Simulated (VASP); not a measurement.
Input of a VASP 6.6.1 run:

File INCAR:

```
PREC     = Accurate       # precision mode
ENCUT    = 520            # plane-wave cutoff, eV
EDIFF    = 1E-6           # SCF threshold, eV
ISMEAR   = 0              # smearing method
SIGMA    = 0.1            # smearing width, eV
LREAL    = False          # projectors in reciprocal space
LASPH    = True           # aspherical terms in the spheres
NELM     = 150            # most SCF steps
ALGO     = Normal         # electronic algorithm
ISIF     = 2              # what is computed and relaxed
LWAVE    = False          # write WAVECAR
LCHARG   = True           # write CHGCAR
ISPIN    = 2              # spin polarisation
MAGMOM   = 0 0.47         # initial moments
LORBIT   = 11             # projections on sites
LMAXMIX  = 4              # l up to which the mixer works
GGA      = PE             # functional
LELF     = True           # ELF
LVHAR    = True         
NBANDS   = 16             # bands
```

KPOINTS

```
Automatic mesh
0
Gamma
  16 16 16
```

The input POSCAR:

```
BeCo
1.0
    2.5125616092      0.0000000000      0.0000000000
    0.0000000000      2.5125616092      0.0000000000
    0.0000000000      0.0000000000      2.5125616092
Be Co
1 1
Direct
    0.0000000000      0.0000000000      0.0000000000
    0.5000000000      0.5000000000      0.5000000000
```

Potentials or basis: VASP PAW PBE potentials, release 64 (Be, Co).

The run is started by

```console
$ cat potpaw_PBE.64/Be/POTCAR potpaw_PBE.64/Co/POTCAR > POTCAR
$ mpirun -np 1 vasp_std > vasp.out
```

Question: What does it give for the band gap on the k mesh?

Answer: None (metal or under the smearing width).

Question: Predict the pressure.

Answer: 22.5 GPa.

Question: What does it give for the net moment?

Answer: 0.32 μB per cell.

Caveat: so large a pressure means that the cell lies far from this level's equilibrium, or that cutoff or potentials fall short.

Cost: the PBE single point behind this (2 atoms in its input) needed 44 s of wall time on one MPI rank of Intel Xeon Platinum 8559C (Emerald Rapids). The host was shared with other jobs.
